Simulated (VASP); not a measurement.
# Mg3Zn (Pm-3m) in VASP: single point with PBEsol

Aim: the single point of Mg3Zn with PBEsol.

All numbers are computed with VASP 6.6.1; they aren't measurements. Logs are shortened: lines on timing, memory, paths and dates and some standing lists are left out, and cuts for length are marked.

### Step 1. The cell of the first run

The structure is cubic, space group Pm-3m (No. 221). The conventional cell has a = 4.276 Å, b = 4.276 Å, c = 4.276 Å, α = 90.00°, β = 90.00°, γ = 90.00°. Mg (site symmetry 4/mmm) has 8 Mg at 3.02 Å and 4 Zn at 3.02 Å within 4.0 Å. Within 4.0 Å of Zn (site symmetry m-3m) lie 12 Mg at 3.02 Å.

### Step 2. Single point, PBEsol

INCAR reads:

```
SYSTEM = Mg3Zn
PREC = Accurate
ENCUT = 520
EDIFF = 1E-7
ISMEAR = 0
SIGMA = 0.1
LREAL = .FALSE.
LASPH = .TRUE.
NELM = 80
ALGO = Normal
ISIF = 2
LWAVE = .FALSE.
LCHARG = .FALSE.
GGA = PS
NBANDS = 17
```

KPOINTS reads:

```
Automatic mesh
0
G
  6 6 6
  0 0 0
```

POSCAR reads:

```
Mg3Zn
1.0
    4.2755170000      0.0000000000      0.0000000000
    0.0000000000      4.2755170000      0.0000000000
    0.0000000000      0.0000000000      4.2755170000
Mg Zn
3 1
Direct
    0.5000000000      0.5000000000      0.0000000000
    0.5000000000      0.0000000000      0.5000000000
    0.0000000000      0.5000000000      0.5000000000
    0.0000000000      0.0000000000      0.0000000000
```

Potentials or basis: VASP PAW PBE potentials, release 64 (Mg, Zn).

Run with:

```bash
$ cat potpaw_PBE.64/Mg/POTCAR potpaw_PBE.64/Zn/POTCAR > POTCAR
$ mpirun -np 1 vasp_std > vasp.out
```

OUTCAR:

```text
SYSTEM = Mg3Zn
   PREC = Accurate
   ENCUT = 520
   EDIFF = 1E-7
   ISMEAR = 0
   LREAL = .FALSE.
   LASPH = .TRUE.
   NELM = 80
   ISIF = 2
   GGA = PS

 ion  position               nearest neighbor table
   1  0.500  0.500  0.000-   2 3.02   3 3.02   4 3.02   2 3.02   3 3.02   2 3.02   4 3.02   2 3.02
                             3 3.02   4 3.02   3 3.02   4 3.02
   2  0.500  0.000  0.500-   1 3.02   3 3.02   4 3.02   1 3.02   4 3.02   1 3.02   3 3.02   1 3.02
                             3 3.02   4 3.02   4 3.02   3 3.02
   3  0.000  0.500  0.500-   1 3.02   2 3.02   4 3.02   1 3.02   4 3.02   2 3.02   4 3.02   4 3.02
                             1 3.02   2 3.02   1 3.02   2 3.02
   4  0.000  0.000  0.000-   1 3.02   2 3.02   3 3.02   2 3.02   3 3.02   1 3.02   3 3.02   3 3.02
                             1 3.02   2 3.02   2 3.02   1 3.02

  LATTYP: Found a simple cubic cell.
 ALAT       =     4.2755170000

  Lattice vectors:

 A1 = (   4.2755170000,   0.0000000000,   0.0000000000)
 A2 = (   0.0000000000,   4.2755170000,   0.0000000000)
 A3 = (   0.0000000000,   0.0000000000,   4.2755170000)

Analysis of symmetry for initial positions (statically):
=====================================================================
 Subroutine PRICEL returns:
 Original cell was already a primitive cell.

 Routine SETGRP: Setting up the symmetry group for a
 simple cubic supercell.

 Subroutine GETGRP returns: Found 48 space group operations
 (whereof 48 operations were pure point group operations)
 out of a pool of 48 trial point group operations.

The static configuration has the point symmetry O_h .

Analysis of symmetry for dynamics (positions and initial velocities):
=====================================================================
 Subroutine PRICEL returns:
 Original cell was already a primitive cell.

 Routine SETGRP: Setting up the symmetry group for a
 simple cubic supercell.

 Subroutine GETGRP returns: Found 48 space group operations
 (whereof 48 operations were pure point group operations)
 out of a pool of 48 trial point group operations.

The dynamic configuration has the point symmetry O_h .

 Subroutine INISYM returns: Found 48 space group operations
 (whereof 48 operations are pure point group operations),
 and found     1 'primitive' translations

----------------------------------------------------------------------------------------

                                     Primitive cell

  volume of cell :      78.1566

  direct lattice vectors                    reciprocal lattice vectors
     4.275517000  0.000000000  0.000000000     0.233889843  0.000000000  0.000000000
     0.000000000  4.275517000  0.000000000     0.000000000  0.233889843  0.000000000
[... 92 lines left out ...]
   POTIM  = 0.5000    time-step for ionic-motion
   TEBEG  =    0.0;   TEEND  =   0.0 temperature during run
   PSTRESS=    0.0 pullay stress
   NELECT =      18.0000    total number of electrons
   NUPDOWN=      -1.0000    fix difference up-down
   EMIN   =  10.00;   EMAX   =-10.00  energy-range for DOS
   EFERMI =   0.00;   METHOD = LEGACY
   ISMEAR =     0;   SIGMA  =   0.10  broadening in eV -4-tet -1-fermi 0-gaus
   EFERMI_NEDOS =   21; number of points for ismear=-14 and -15
   IALGO  =     38    algorithm
   IMIX   =      4    mixing-type and parameters
     AMIX     =   0.40;   BMIX     =  1.00
     AMIX_MAG =   1.60;   BMIX_MAG =  1.00
  volume/ion in A,a.u.               =      19.54       131.86
  Fermi-wavevector in a.u.,A,eV,Ry     =   1.003484  1.896309 13.700791  1.006980
  Thomas-Fermi vector in A             =   2.136038
   LORBIT       =      0    0 simple, 1 ext, 2 COOP (PROOUT), +10 PAW based schemes
   GGA     = PS    functional components
   LHFCALC =     F    Hartree Fock is set to
   AEXX    =    0.0000 exact exchange contribution
   IVDW    =     0    specifies the selected vdW correction
   LEPSILON=     F    determine dielectric tensor
   LRPA    =     F    only Hartree local field effects (RPA)
 non-spin polarized calculation
 Gauss-broadening in eV      SIGMA  =   0.10
  energy-cutoff  :      520.00
  volume of cell :       78.16
 maximum number of plane-waves:      2176
 NGX is ok and might be reduce to    32
   NGX = 15   NGY = 15   NGZ = 15

 number of electron      18.0000038 magnetization

 Free energy of the ion-electron system (eV)
  ---------------------------------------------------
  ext. energy  EPLUGINS =         0.00000000
  ---------------------------------------------------
  free energy    TOTEN  =        -6.78174022 eV

  energy without entropy =       -6.76870377  energy(sigma->0) =       -6.77522200

 E-fermi :   2.8532     XC(G=0):  -9.3951

 val. band max:        2.8528289645   @ k =   0.1667   0.0000   0.0000
 cond. band min:       2.9282225006   @ k =   0.5000   0.1667   0.0000
 fundamental gap:      0.0753935362
 Fermi energy:         2.8531888690

 k-point     1 :       0.0000    0.0000    0.0000
  band No.  band energies     occupation
      1      -4.9782      2.00000
      2      -4.2211      2.00000
      3      -4.2211      2.00000
      4      -4.1546      2.00000
      5      -4.1546      2.00000
      6      -4.1546      2.00000
[... 377 lines left out ...]
      4      -4.1024      2.00000
      5      -4.1024      2.00000
      6      -0.1607      2.00000
[... 9 lines left out ...]
     16      15.3446      0.00000
     17      15.6419      0.00000

------------------------ aborting loop because EDIFF is reached ----------------------------------------

  FORCE on cell =-STRESS in cart. coord.  units (eV):
  Direction    XX          YY          ZZ          XY          YZ          ZX
  --------------------------------------------------------------------------------------
  -------------------------------------------------------------------------------------
  Total        0.2513566      0.2513566      0.2513566      0.0000000      0.0000000     -0.0000000
  in kB        5.1527020      5.1527020      5.1527020      0.0000000      0.0000000     -0.0000000
  external PRESSURE =       5.1527020 kB  Pullay stress =       0.0000000 kB

 VOLUME and BASIS-vectors are now :
 -----------------------------------------------------------------------------
  energy-cutoff  :      520.00
  volume of cell :       78.16
      direct lattice vectors                 reciprocal lattice vectors
     4.275517000  0.000000000  0.000000000     0.233889843  0.000000000  0.000000000
     0.000000000  4.275517000  0.000000000     0.000000000  0.233889843  0.000000000
     0.000000000  0.000000000  4.275517000     0.000000000  0.000000000  0.233889843

 POSITION                                       TOTAL-FORCE (eV/Angst)
 -----------------------------------------------------------------------------------
      2.13776      2.13776      0.00000         0.000000      0.000000      0.000000
      2.13776      0.00000      2.13776         0.000000      0.000000      0.000000
      0.00000      2.13776      2.13776         0.000000      0.000000      0.000000
      0.00000      0.00000      0.00000         0.000000      0.000000      0.000000
 -----------------------------------------------------------------------------------
    total drift:                               -0.000000      0.000000      0.000000

  FREE ENERGIE OF THE ION-ELECTRON SYSTEM (eV)
  ---------------------------------------------------
  free  energy   TOTEN  =        -6.7817402188 eV

  energy  without entropy=       -6.7687037728  energy(sigma->0) =       -6.77522200
```

stdout:

```text
POSCAR found type information on POSCAR MgZn
 POSCAR found :  2 types and       4 ions
 scaLAPACK will be used
 -----------------------------------------------------------------------------
|                                                                             |
|                                                                             |
|     You enforced a specific xc type in the INCAR file but a different       |
|     I HOPE YOU KNOW WHAT YOU ARE DOING!                                     |
|                                                                             |
 -----------------------------------------------------------------------------

 LDA part: xc-table for (Slater+PW92), standard interpolation
 POSCAR, INCAR and KPOINTS ok, starting setup
 FFT: planning ... GRIDC
 FFT: planning ... GRID_SOFT
 FFT: planning ... GRID
 WAVECAR not read
 entering main loop
```

It took 8.1 s on 1 thread of Intel Xeon 6975P-C (Granite Rapids), shared host; peak memory 0.18 GiB.

What came out:

```yaml
Free_energy: -6.7817 eV
Pressure: 0.5 GPa
Band_gap_on_the_k_mesh: zero (band 9 reaches 4.29 eV, above the bottom of band 10 at 0.99 eV)
```

Levels at points of the mesh, in eV from the Fermi level:
| k point | band 6 | band 7 | band 8 | band 9 | band 10 | band 11 | band 12 | band 13 |
| --- | --- | --- | --- | --- | --- | --- | --- | --- |
| (0.00, 0.00, 0.00) | -7.01 | -0.22 | -0.22 | -0.22 | -0.13 | 1.85 | 1.85 | 7.37 |
| (0.50, 0.00, 0.00) | -5.97 | -5.44 | 1.43 | 1.43 | 1.95 | 2.14 | 2.14 | 3.06 |
| (0.50, 0.50, 0.00) | -4.45 | -3.46 | -3.46 | -3.19 | 2.96 | 3.55 | 4.27 | 4.27 |
| (0.50, 0.50, 0.50) | -3.01 | -1.88 | -1.88 | -1.88 | -1.87 | -0.63 | -0.63 | -0.63 |

Caveat: the PAW data sets were made with another functional, which shifts forces and pressure a little.
